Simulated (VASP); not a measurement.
AuZn (CsCl type): the formation energy from VASP (plane waves, PAW) at several levels of theory. The references are the elements' solids at the same level; no temperature or zero-point terms are added.  Spin-orbit coupling is left out of both the alloy and the elements, though gold is heavy; its effect largely, but not fully, cancels in the formation energy.

```
level  formation energy (eV/atom)  error against measurement (eV/atom)
-----  --------------------------  -----------------------------------
LDA                        -0.220                                +0.01
PBE                        -0.209                                +0.03
```

Measured: -0.235 eV/atom (as given by Niraj K. Nepal et al., Physical Review B (2020), arXiv:2007.11150).

The cell of the LDA run:

```
AuZn
1.0
    3.09839     0.00000     0.00000
    0.00000     3.09839     0.00000
    0.00000     0.00000     3.09839
Zn Au
1 1
Direct
  0.50000   0.50000   0.50000
  0.00000   0.00000   0.00000
```

Only levels that ran to the end are used. Left out are those held back, those with too coarse a band path, GW runs whose mesh misses a band edge, hybrids' fits of cells that aren't cubic and levels without matching references; a question may draw on a part of the rest.
